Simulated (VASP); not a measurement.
# TiOs (Pm-3m) in VASP: further runs, part 2 of 2

VASP 6.6.1. Earlier steps stand in the parts before.

## 5. Single point, PBEsol

This run uses another cell than the first one, of 14.35 Å³/atom.

Contents of INCAR:

```
SYSTEM = TiOs
ALGO     = Normal         ! electronic algorithm
EDIFF    = 1E-7           ! SCF threshold, eV
ENCUT    = 520            ! plane-wave cutoff, eV
GGA      = PS             ! functional
ISIF     = 2              ! what is computed and relaxed
ISMEAR   = -1             ! smearing method
LASPH    = .True.         ! aspherical terms in the spheres
LCHARG   = .False.        ! write CHGCAR
LREAL    = .False.        ! projectors in reciprocal space
LWAVE    = .False.        ! write WAVECAR
NBANDS   = 17             ! bands
NELM     = 100            ! most SCF steps
PREC     = Accurate       ! precision mode
SIGMA    = 0.1            ! smearing width, eV
```

Contents of KPOINTS:

```
k-points
0
Gamma
  16 16 16
  0 0 0
```

Contents of POSCAR:

```
TiOs
1.0
    3.0617337272      0.0000000000      0.0000000000
    0.0000000000      3.0617337272      0.0000000000
    0.0000000000      0.0000000000      3.0617337272
Ti Os
1 1
Direct
    0.5000000000      0.5000000000      0.5000000000
    0.0000000000      0.0000000000      0.0000000000
```

Potentials or basis: VASP PAW PBE potentials, release 64 (Ti_sv, Os).

The run is started by

```
> cat potpaw_PBE.64/Ti_sv/POTCAR potpaw_PBE.64/Os/POTCAR > POTCAR
> mpirun -np 1 vasp_std > vasp.out
```

OUTCAR:

```text
SYSTEM = TiOs
   EDIFF = 1E-7
   ENCUT = 520
   GGA = PS
   ISIF = 2
   ISMEAR = -1
   LASPH = .True.
   LREAL = .False.
   NELM = 100
   PREC = Accurate

 ion  position               nearest neighbor table
   1  0.500  0.500  0.500-   2 2.65   2 2.65   2 2.65   2 2.65   2 2.65   2 2.65   2 2.65   2 2.65

   2  0.000  0.000  0.000-   1 2.65   1 2.65   1 2.65   1 2.65   1 2.65   1 2.65   1 2.65   1 2.65

  LATTYP: Found a simple cubic cell.
 ALAT       =     3.0617337272

  Lattice vectors:

 A1 = (   3.0617337272,   0.0000000000,   0.0000000000)
 A2 = (   0.0000000000,   3.0617337272,   0.0000000000)
 A3 = (   0.0000000000,   0.0000000000,   3.0617337272)

Analysis of symmetry for initial positions (statically):
=====================================================================
 Subroutine PRICEL returns:
 Original cell was already a primitive cell.

 Routine SETGRP: Setting up the symmetry group for a
 simple cubic supercell.

 Subroutine GETGRP returns: Found 48 space group operations
 (whereof 48 operations were pure point group operations)
 out of a pool of 48 trial point group operations.

The static configuration has the point symmetry O_h .

Analysis of symmetry for dynamics (positions and initial velocities):
=====================================================================
 Subroutine PRICEL returns:
 Original cell was already a primitive cell.

 Routine SETGRP: Setting up the symmetry group for a
 simple cubic supercell.

 Subroutine GETGRP returns: Found 48 space group operations
 (whereof 48 operations were pure point group operations)
 out of a pool of 48 trial point group operations.

The dynamic configuration has the point symmetry O_h .

 Subroutine INISYM returns: Found 48 space group operations
 (whereof 48 operations are pure point group operations),
 and found     1 'primitive' translations

----------------------------------------------------------------------------------------

                                     Primitive cell

  volume of cell :      28.7013

  direct lattice vectors                    reciprocal lattice vectors
     3.061733727  0.000000000  0.000000000     0.326612334  0.000000000  0.000000000
     0.000000000  3.061733727  0.000000000     0.000000000  0.326612334  0.000000000
     0.000000000  0.000000000  3.061733727     0.000000000  0.000000000  0.326612334

  length of vectors
     3.061733727  3.061733727  3.061733727     0.326612334  0.326612334  0.326612334

  position of ions in fractional coordinates (direct lattice)
     0.500000000  0.500000000  0.500000000
     0.000000000  0.000000000  0.000000000

  ion indices of the primitive-cell ions
   primitive index   ion index
                 1           1
                 2           2

----------------------------------------------------------------------------------------

 KPOINTS: k-points

Automatic generation of k-mesh.
 Grid dimensions read from file:
 generate k-points for:   16   16   16

 Generating k-lattice:

  Cartesian coordinates                     Fractional coordinates (reciprocal lattice)
     0.020413271  0.000000000  0.000000000     0.062500000  0.000000000  0.000000000
     0.000000000  0.020413271  0.000000000     0.000000000  0.062500000  0.000000000
     0.000000000  0.000000000  0.020413271     0.000000000  0.000000000  0.062500000

  Length of vectors
     0.020413271  0.020413271  0.020413271

  Shift w.r.t. Gamma in fractional coordinates (k-lattice)
     0.000000000  0.000000000  0.000000000

 Subroutine IBZKPT returns following result:
 ===========================================

 Found    165 irreducible k-points:

 Following reciprocal coordinates:
            Coordinates               Weight
  0.000000  0.000000  0.000000      1.000000
  0.062500  0.000000  0.000000      6.000000
  0.125000  0.000000  0.000000      6.000000
  0.187500  0.000000  0.000000      6.000000
  0.250000  0.000000  0.000000      6.000000
  0.312500  0.000000  0.000000      6.000000
[... 16 lines left out ...]
  0.437500  0.125000  0.000000     24.000000
  0.500000  0.125000  0.000000     12.000000
 [... further k-points ...]
   k-points           NKPTS =    165   k-points in BZ     NKDIM =    165   number of bands    NBANDS=     17
   number of dos      NEDOS =    301   number of ions     NIONS =      2
   total plane-waves  NPLWV =  13824
   dimension x,y,z NGX =    24 NGY =   24 NGZ =   24
   dimension x,y,z NGXF=    48 NGYF=   48 NGZF=   48
   ions per type =               1   1
   NGX,Y,Z   is equivalent  to a cutoff of  13.03, 13.03, 13.03 a.u.
   NGXF,Y,Z  is equivalent  to a cutoff of  26.06, 26.06, 26.06 a.u.
 SYSTEM =  TiOs
   PREC   = accura    normal or accurate (medium, high low for compatibility)
   ISTART =      0    job   : 0-new  1-cont  2-samecut
   ICHARG =      2    charge: 1-file 2-atom 10-const
   ISPIN  =      1    spin polarized calculation?
   LNONCOLLINEAR =      F non collinear calculations
   LSORBIT =      F    spin-orbit coupling
   LASPH  =      T    aspherical Exc in radial PAW
   ENCUT  =  520.0 eV  38.22 Ry    6.18 a.u.   5.69  5.69  5.69*2*pi/ulx,y,z
   NELM   =    100;   NELMIN=  2; NELMDL= -5     # of ELM steps
   EDIFF  = 0.1E-06   stopping-criterion for ELM
   LREAL  =      F    real-space projection
   EDIFFG = 0.1E-05   stopping-criterion for IOM
   NSW    =      0    number of steps for IOM
   IBRION =     -1    ionic relax: 0-MD 1-quasi-New 2-CG
   NFREE  =      0    steps in history (QN), initial steepest desc. (CG)
   ISIF   =      2    stress and relaxation
   ISYM   =      2    0-nonsym 1-usesym 2-fastsym
   POTIM  = 0.5000    time-step for ionic-motion
   TEBEG  =    0.0;   TEEND  =   0.0 temperature during run
   PSTRESS=    0.0 pullay stress
   NELECT =      20.0000    total number of electrons
   NUPDOWN=      -1.0000    fix difference up-down
   EMIN   =  10.00;   EMAX   =-10.00  energy-range for DOS
   EFERMI =   0.00;   METHOD = LEGACY
   ISMEAR =    -1;   SIGMA  =   0.10  broadening in eV -4-tet -1-fermi 0-gaus
   EFERMI_NEDOS =   21; number of points for ismear=-14 and -15
   IALGO  =     38    algorithm
   IMIX   =      4    mixing-type and parameters
     AMIX     =   0.40;   BMIX     =  1.00
     AMIX_MAG =   1.60;   BMIX_MAG =  1.00
  volume/ion in A,a.u.               =      14.35        96.84
  Fermi-wavevector in a.u.,A,eV,Ry     =   1.451390  2.742729 28.661114  2.106532
  Thomas-Fermi vector in A             =   2.568893
   LORBIT       =      0    0 simple, 1 ext, 2 COOP (PROOUT), +10 PAW based schemes
   GGA     = PS    functional components
   LHFCALC =     F    Hartree Fock is set to
   AEXX    =    0.0000 exact exchange contribution
   IVDW    =     0    specifies the selected vdW correction
   LEPSILON=     F    determine dielectric tensor
   LRPA    =     F    only Hartree local field effects (RPA)
 non-spin polarized calculation
  energy-cutoff  :      520.00
  volume of cell :       28.70
 maximum number of plane-waves:       804
 NGX is ok and might be reduce to    24
   NGX = 11   NGY = 11   NGZ = 11

 number of electron      20.0000007 magnetization

 Free energy of the ion-electron system (eV)
  ---------------------------------------------------
  ext. energy  EPLUGINS =         0.00000000
  ---------------------------------------------------
  free energy    TOTEN  =       -22.03039070 eV

  energy without entropy =      -22.01619622  energy(sigma->0) =      -22.02329346

 E-fermi :   9.5055     XC(G=0): -13.3231

 val. band max:        9.5037590788   @ k =   0.5000   0.4375   0.0625
 cond. band min:       9.5306963784   @ k =   0.5000   0.1250   0.0625
 fundamental gap:      0.0269372996
 Fermi energy:         9.5055440348

 k-point     1 :       0.0000    0.0000    0.0000
  band No.  band energies     occupation
      1     -47.2353      2.00000
      2     -23.4753      2.00000
      3     -23.4753      2.00000
      4     -23.4753      2.00000
      5       0.8544      2.00000
      6       4.0760      2.00000
[... 9 lines left out ...]
     16      18.6074      0.00000
     17      18.6074      0.00000
[... 441 lines left out ...]
 k-point    24 :       0.5000    0.1250    0.0000
  band No.  band energies     occupation
      1     -47.2035      2.00000
      2     -23.7326      2.00000
      3     -23.5008      2.00000
      4     -23.4656      2.00000
      5       4.0619      2.00000
      6       5.6850      2.00000
[... 9 lines left out ...]
     16      13.2355      0.00000
     17      23.3852      0.00000

 [... further k-points ...]

------------------------ aborting loop because EDIFF is reached ----------------------------------------

  FORCE on cell =-STRESS in cart. coord.  units (eV):
  Direction    XX          YY          ZZ          XY          YZ          ZX
  --------------------------------------------------------------------------------------
  -------------------------------------------------------------------------------------
  Total       -0.0080445     -0.0080445     -0.0080445      0.0000000     -0.0000000     -0.0000000
  in kB       -0.4490624     -0.4490624     -0.4490624      0.0000000     -0.0000000     -0.0000000
  external PRESSURE =      -0.4490624 kB  Pullay stress =       0.0000000 kB

 VOLUME and BASIS-vectors are now :
 -----------------------------------------------------------------------------
  energy-cutoff  :      520.00
  volume of cell :       28.70
      direct lattice vectors                 reciprocal lattice vectors
     3.061733727  0.000000000  0.000000000     0.326612334  0.000000000  0.000000000
     0.000000000  3.061733727  0.000000000     0.000000000  0.326612334  0.000000000
     0.000000000  0.000000000  3.061733727     0.000000000  0.000000000  0.326612334

 POSITION                                       TOTAL-FORCE (eV/Angst)
 -----------------------------------------------------------------------------------
      1.53087      1.53087      1.53087         0.000000      0.000000      0.000000
      0.00000      0.00000      0.00000         0.000000      0.000000      0.000000
 -----------------------------------------------------------------------------------
    total drift:                                0.000000      0.000000     -0.000000

  FREE ENERGIE OF THE ION-ELECTRON SYSTEM (eV)
  ---------------------------------------------------
  free  energy   TOTEN  =       -22.0303906964 eV

  energy  without entropy=      -22.0161962220  energy(sigma->0) =      -22.02329346
```

Wall time 47 s (1 thread of Intel Xeon Platinum 8375C at 2.90GHz (Ice Lake), shared host); peak memory 0.21 GiB.

Results:

- Free energy: -22.0304 eV
- Pressure: 0.0 GPa
- Band gap on the k mesh: zero (bands 10 and 11 overlap by 1.49 eV)

Caveat: the PAW data sets were made with another functional, which shifts forces and pressure a little; spin-orbit coupling is left out, which moves the levels of the heavy elements.

## 6. Relaxation of cell and atoms, PBEsol, target pressure 1 GPa, at which the enthalpy is minimised

This run uses another cell than the first one, of 14.35 Å³/atom.

Contents of INCAR:

```
ALGO = Normal
EDIFF = 1E-7
EDIFFG = -0.002
ENCUT = 600
GGA = PS
IBRION = 2
ISIF = 3
ISMEAR = -1
LASPH = T
LCHARG = F
LREAL = F
LWAVE = F
NELM = 80
NSW = 100
PREC = Accurate
PSTRESS = 10.0
SIGMA = 0.1
```

Contents of KPOINTS:

```
k-points
0
Gamma
  16 16 16
```

POSCAR is that of step 5.

Potentials or basis: VASP PAW PBE potentials, release 64 (Ti_sv, Os).

The run is started by

```
> cat potpaw_PBE.64/Ti_sv/POTCAR potpaw_PBE.64/Os/POTCAR > POTCAR
> mpirun -np 1 vasp_std > vasp.out
```

It took 2.3 min on 1 thread of Intel Xeon Platinum 8375C at 2.90GHz (Ice Lake), shared host; peak memory 0.22 GiB.

Results (log left out):

| Quantity | Value |
| --- | --- |
| Free energy | -22.0302 eV |
| Relaxed volume | 14.30 Å³/atom |
| Relaxed cell | a = 3.058 Å, b = 3.058 Å, c = 3.058 Å, α = 90.00°, β = 90.00°, γ = 90.00° |
| Space group after relaxing (to 0.1 Å) | Pm-3m (No. 221) |
| Energy change on relaxing (the run minimises the enthalpy) | +0.2 meV/atom |
| Ionic steps | 3 |
| Pressure after relaxing | 1.0 GPa |
| Band gap on the k mesh | zero (bands 10 and 11 overlap by 1.50 eV) |

The path:
```
step  energy change (eV)  largest force (eV/Å)  pressure (GPa)  volume (Å³)
   1              0.0000                0.0000            0.01        28.70
   2              0.0040                0.0000            3.56        28.33
   3              0.0003                0.0000            1.01        28.60
```

Final structure:
```cif
data_structure
_symmetry_space_group_name_H-M 'P 1'
_symmetry_Int_Tables_number 1
_cell_length_a 3.0580
_cell_length_b 3.0580
_cell_length_c 3.0580
_cell_angle_alpha 90.000
_cell_angle_beta 90.000
_cell_angle_gamma 90.000
_cell_volume 28.60
loop_
_atom_site_label
_atom_site_type_symbol
_atom_site_fract_x
_atom_site_fract_y
_atom_site_fract_z
_atom_site_occupancy
Ti1 Ti 0.50000 0.50000 0.50000 1
Os1 Os 0.00000 0.00000 0.00000 1
```

Levels at points of the mesh, in eV from the Fermi level:
```
           k point  band 8  band 9  band 10  band 11  band 12  band 13
(0.00, 0.00, 0.00)   -1.37   -1.37    -1.37     1.88     1.88     3.78
(0.50, 0.00, 0.00)   -1.68   -1.68    -0.95    -0.11     0.66     0.66
(0.50, 0.50, 0.00)   -3.27    0.95     0.95     1.14     1.24     2.19
(0.50, 0.50, 0.50)   -1.61   -1.61    -1.61     1.36     1.36     3.08
```

Caveat: the cell is relaxed towards a set pressure, so the run minimises the enthalpy, not the energy; the PAW data sets were made with another functional, which shifts forces and pressure a little; spin-orbit coupling is left out, which moves the levels of the heavy elements.

## 7. The runs side by side

```tsv
task	cell	cutoff (eV)	gap on the mesh (eV)	pressure (GPa)
single point	a = 3.047 Å, 2 atoms	520	none	4.0
single point	a = 3.058 Å, 2 atoms	520	none	0.9
single point	a = 3.054 Å, 2 atoms	520	none	1.9
single point	a = 3.062 Å, 2 atoms	520	none	0.0
relaxation of cell and atoms	relaxed to 1 GPa from a = 3.062 Å, 2 atoms	600	none	1.0
```

Alike in all rows: level PBEsol; potentials or basis VASP PAW PBE potentials, release 64 (Ti_sv, Os); no spin polarisation; k mesh 16 × 16 × 16; smearing fermi-dirac 0.1 eV.

Caveats: the PAW data sets were made with another functional, which shifts forces and pressure a little; spin-orbit coupling is left out, which moves the levels of the heavy elements; the cell stands under pressure (at least some runs); the cell is relaxed towards a set pressure, so the run minimises the enthalpy, not the energy (at least some runs).

Absolute energies hang on the potentials; compare differences alone.

The gap in the log of VASP goes by the Fermi energy; the results here count the filled bands.